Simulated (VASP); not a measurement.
# InPt (R-3m) in VASP: a series of runs, part 2 of 2

VASP 6.6.1. Earlier steps stand in the parts before.

### Step 4. Band structure, PBE

The input, POSCAR:

```
InPt
1.0
    1.5824430615      0.9136239275      4.3286344515
   -1.5824430615      0.9136239275      4.3286344515
    0.0000000000     -1.8272478551      4.3286344515
Pt In
1 1
Direct
    0.0000000000      0.0000000000      0.0000000000
    0.5000000000      0.5000000000      0.5000000000
```

The input, INCAR.step1:

```
SYSTEM = InPt
  PREC = Accurate
  ENCUT = 520
  EDIFF = 1E-6
  ISMEAR = -1
  SIGMA = 0.05
  LREAL = .FALSE.
  LASPH = .TRUE.
  NELM = 80
  ALGO = Normal
  ISIF = 2
  LWAVE = .FALSE.
  LCHARG = .TRUE.
  LMAXMIX = 4
  GGA = PE
```

The input, KPOINTS.step1:

```
regular mesh
0
G
  7 7 7
  0 0 0
```

The input, INCAR.step2:

```
SYSTEM = InPt
  PREC = Accurate
  ENCUT = 520
  EDIFF = 1E-6
  ISMEAR = 0
  SIGMA = 0.05
  LREAL = .FALSE.
  LASPH = .TRUE.
  NELM = 80
  ALGO = Normal
  ISIF = 2
  LWAVE = .FALSE.
  LCHARG = .FALSE.
  LMAXMIX = 4
  GGA = PE
  ICHARG = 11
```

The input, KPOINTS.step2:

```
path GLB1,BZGX,QFP1Z,LP
10
line-mode
reciprocal
 0.0000000000  0.0000000000  0.0000000000  G
 0.5000000000  0.0000000000  0.0000000000  L

 0.5000000000  0.0000000000  0.0000000000  L
 0.5000000000  0.1963656681 -0.1963656681  B1

 0.8036343319  0.5000000000  0.1963656681  B
 0.5000000000  0.5000000000  0.5000000000  Z

 0.5000000000  0.5000000000  0.5000000000  Z
 0.0000000000  0.0000000000  0.0000000000  G

 0.0000000000  0.0000000000  0.0000000000  G
 0.3481828341  0.0000000000 -0.3481828341  X

 0.6518171659  0.3481828341  0.0000000000  Q
 0.5000000000  0.5000000000  0.0000000000  F

 0.5000000000  0.5000000000  0.0000000000  F
 0.6518171659  0.6518171659  0.1963656681  P1

 0.6518171659  0.6518171659  0.1963656681  P1
 0.5000000000  0.5000000000  0.5000000000  Z

 0.5000000000  0.0000000000  0.0000000000  L
 0.8036343319  0.3481828341  0.3481828341  P
```

Potentials or basis: VASP PAW PBE potentials, release 64 (Pt, In_d).

On the command line:

```console
> cat potpaw_PBE.64/Pt/POTCAR potpaw_PBE.64/In_d/POTCAR > POTCAR
> cp INCAR.step1 INCAR
> cp KPOINTS.step1 KPOINTS
> mpirun -np 1 vasp_std > vasp.out
> cp INCAR.step2 INCAR
> cp KPOINTS.step2 KPOINTS
> mpirun -np 1 vasp_std > vasp.out
```

OUTCAR:

```text
SYSTEM = InPt
   PREC = Accurate
   ENCUT = 520
   EDIFF = 1E-6
   ISMEAR = 0
   LREAL = .FALSE.
   LASPH = .TRUE.
   NELM = 80
   ISIF = 2
   GGA = PE
   ICHARG = 11

 ion  position               nearest neighbor table
   1  0.000  0.000  0.000-   2 2.83   2 2.83   2 2.83   2 2.83   2 2.83   2 2.83
   2  0.500  0.500  0.500-   1 2.83   1 2.83   1 2.83   1 2.83   1 2.83   1 2.83

  LATTYP: Found a trigonal (rhomboedric) cell.
 ALAT       =     4.6985009246
 COS(alpha) =     0.7731349751

  Lattice vectors:

 A1 = (   1.5824430615,   0.9136239275,   4.3286344515)
 A2 = (  -1.5824430615,   0.9136239275,   4.3286344515)
 A3 = (   0.0000000000,  -1.8272478551,   4.3286344515)

Analysis of symmetry for initial positions (statically):
=====================================================================
 Subroutine PRICEL returns:
 Original cell was already a primitive cell.

 Routine SETGRP: Setting up the symmetry group for a
 trigonal (rhombohedral) supercell.

 Subroutine GETGRP returns: Found 12 space group operations
 (whereof 12 operations were pure point group operations)
 out of a pool of 12 trial point group operations.

The static configuration has the point symmetry D_3d.

Analysis of symmetry for dynamics (positions and initial velocities):
=====================================================================
 Subroutine PRICEL returns:
 Original cell was already a primitive cell.

 Routine SETGRP: Setting up the symmetry group for a
 trigonal (rhombohedral) supercell.

 Subroutine GETGRP returns: Found 12 space group operations
 (whereof 12 operations were pure point group operations)
 out of a pool of 12 trial point group operations.

The dynamic configuration has the point symmetry D_3d.

 Subroutine INISYM returns: Found 12 space group operations
 (whereof 12 operations are pure point group operations),
 and found     1 'primitive' translations

----------------------------------------------------------------------------------------

                                     Primitive cell

  volume of cell :      37.5489
[... 114 lines left out ...]
 Gauss-broadening in eV      SIGMA  =   0.05
  energy-cutoff  :      520.00
  volume of cell :       37.55
 maximum number of plane-waves:      1036
 NGX is ok and might be reduce to    36

 number of electron      22.9999999 magnetization

 Free energy of the ion-electron system (eV)
  ---------------------------------------------------
  ext. energy  EPLUGINS =         0.00000000
  ---------------------------------------------------
  free energy    TOTEN  =        -9.61919617 eV

  energy without entropy =       -9.61748287  energy(sigma->0) =       -9.61833952

 E-fermi :   9.5869     XC(G=0): -12.0275

 val. band max:        9.5862349938   @ k =   0.1111   0.0000   0.0000
 cond. band min:       9.5988820971   @ k =   0.5169   0.4831   0.0000
 fundamental gap:      0.0126471033
 Fermi energy:         9.5869432121

 k-point     1 :       0.0000    0.0000    0.0000
  band No.  band energies     occupation
      1      -4.9190      2.00000
      2      -4.8917      2.00000
      3      -4.8917      2.00000
      4      -4.5807      2.00000
      5      -4.5807      2.00000
      6      -0.5558      2.00000
      7       5.3256      2.00000
      8       7.0915      2.00000
      9       7.0915      2.00000
     10       7.8898      2.00000
     11       7.8898      2.00000
     12       8.6243      2.00000
     13      12.8857      0.00000
     14      20.2616      0.00000
[... 401 lines left out ...]
      2      -4.8132      2.00000
      3      -4.7516      2.00000
      4      -4.6447      2.00000
      5      -4.5067      2.00000
      6       3.1184      2.00000
      7       5.4198      2.00000
      8       6.2251      2.00000
      9       6.7586      2.00000
     10       7.4127      2.00000
     11       8.0658      2.00000
     12       8.8715      2.00000
     13      13.1249      0.00000
     14      13.1484      0.00000
     15      18.9148      0.00000

 [... further k-points ...]

------------------------ aborting loop because EDIFF is reached ----------------------------------------

  FORCE on cell =-STRESS in cart. coord.  units (eV):
  Direction    XX          YY          ZZ          XY          YZ          ZX
  --------------------------------------------------------------------------------------
  -------------------------------------------------------------------------------------
  Total       -2.3363447     -2.3363447     -1.5816190      0.0000000      0.0000000      0.0000000
  in kB      -99.6895830    -99.6895830    -67.4861650      0.0000000      0.0000000      0.0000000
  external PRESSURE =     -88.9551104 kB  Pullay stress =       0.0000000 kB

 VOLUME and BASIS-vectors are now :
 -----------------------------------------------------------------------------
  energy-cutoff  :      520.00
  volume of cell :       37.55
      direct lattice vectors                 reciprocal lattice vectors
     1.582443062  0.913623927  4.328634452     0.315967135  0.182423710  0.077006580
    -1.582443062  0.913623927  4.328634452    -0.315967135  0.182423710  0.077006580
     0.000000000 -1.827247855  4.328634452     0.000000000 -0.364847421  0.077006580

 POSITION                                       TOTAL-FORCE (eV/Angst)
 -----------------------------------------------------------------------------------
      0.00000      0.00000      0.00000         0.000000     -0.000000     -0.000000
      0.00000     -0.00000      6.49295         0.000000      0.000000      0.000000
 -----------------------------------------------------------------------------------
    total drift:                                0.000000     -0.000000      0.000000

  FREE ENERGIE OF THE ION-ELECTRON SYSTEM (eV)
  ---------------------------------------------------
  free  energy   TOTEN  =        -9.6191961691 eV

  energy  without entropy=       -9.6174828733  energy(sigma->0) =       -9.61833952
```

OSZICAR.step1:

```text
N       E                     dE             d eps       ncg     rms          rms(c)
DAV:   1     0.164564587608E+03    0.16456E+03   -0.11614E+04  1328   0.198E+03
DAV:   2    -0.743325401272E+00   -0.16531E+03   -0.16115E+03  1453   0.411E+02
DAV:   3    -0.929903551696E+01   -0.85557E+01   -0.83856E+01  1642   0.935E+01
DAV:   4    -0.944759950016E+01   -0.14856E+00   -0.14848E+00  1568   0.125E+01
DAV:   5    -0.945382288556E+01   -0.62234E-02   -0.62233E-02  1902   0.238E+00    0.751E+00
DAV:   6    -0.921595795495E+01    0.23786E+00   -0.11803E+00  1425   0.969E+00    0.364E+00
DAV:   7    -0.917484535389E+01    0.41113E-01   -0.14873E-01  1786   0.552E+00    0.196E+00
DAV:   8    -0.916451212459E+01    0.10333E-01   -0.33311E-02  1754   0.194E+00    0.411E-01
DAV:   9    -0.916401531175E+01    0.49681E-03   -0.25749E-03  1663   0.953E-01    0.850E-02
DAV:  10    -0.916400873186E+01    0.65799E-05   -0.17232E-04  1892   0.159E-01    0.290E-02
DAV:  11    -0.916400850118E+01    0.23067E-06   -0.19556E-05  1633   0.523E-02    0.789E-03
DAV:  12    -0.916400894278E+01   -0.44160E-06   -0.11173E-06   926   0.988E-03
   1 F= -.91640089E+01 E0= -.91605006E+01  d E =-.701676E-02
```

It took 64 s on 1 thread of Intel Xeon Platinum 8488C (Sapphire Rapids), shared host; peak memory 0.23 GiB.

What came out:

* Band gap along the path: none (metal or under the smearing width)

Levels at the corners of the path, in eV from the Fermi level:
```csv
point,band 10,band 11,band 12,band 13,band 14,band 15
Γ,-1.98,-1.98,-1.24,3.02,10.39,10.39
L,-2.81,-0.91,0.42,3.37,4.68,8.32
L,-2.81,-0.91,0.42,3.37,4.68,8.32
B1,-2.65,-0.42,0.55,0.83,1.91,6.34
B,-2.65,-0.42,0.55,0.83,1.91,6.34
Z,-2.94,-2.14,-2.14,10.94,11.62,12.23
Z,-2.94,-2.14,-2.14,10.94,11.62,12.23
Γ,-1.98,-1.98,-1.24,3.02,10.39,10.39
Γ,-1.98,-1.98,-1.24,3.02,10.39,10.39
X,-2.84,-0.25,0.17,0.87,3.42,4.40
Q,-2.84,-0.25,0.17,0.87,3.42,4.40
F,-2.24,-0.89,-0.46,0.87,3.50,5.20
F,-2.24,-0.89,-0.46,0.87,3.50,5.20
P1,-1.81,-1.46,-0.95,0.84,5.32,5.82
P1,-1.81,-1.46,-0.95,0.84,5.32,5.82
Z,-2.94,-2.14,-2.14,10.94,11.62,12.23
L,-2.81,-0.91,0.42,3.37,4.68,8.32
P,-1.81,-1.46,-0.95,0.84,5.32,5.82
```

Caveat: the log is that of the step along the path at fixed density, whose energy, stress, charges and moments have no meaning; spin-orbit coupling is left out, which moves the levels of the heavy elements.
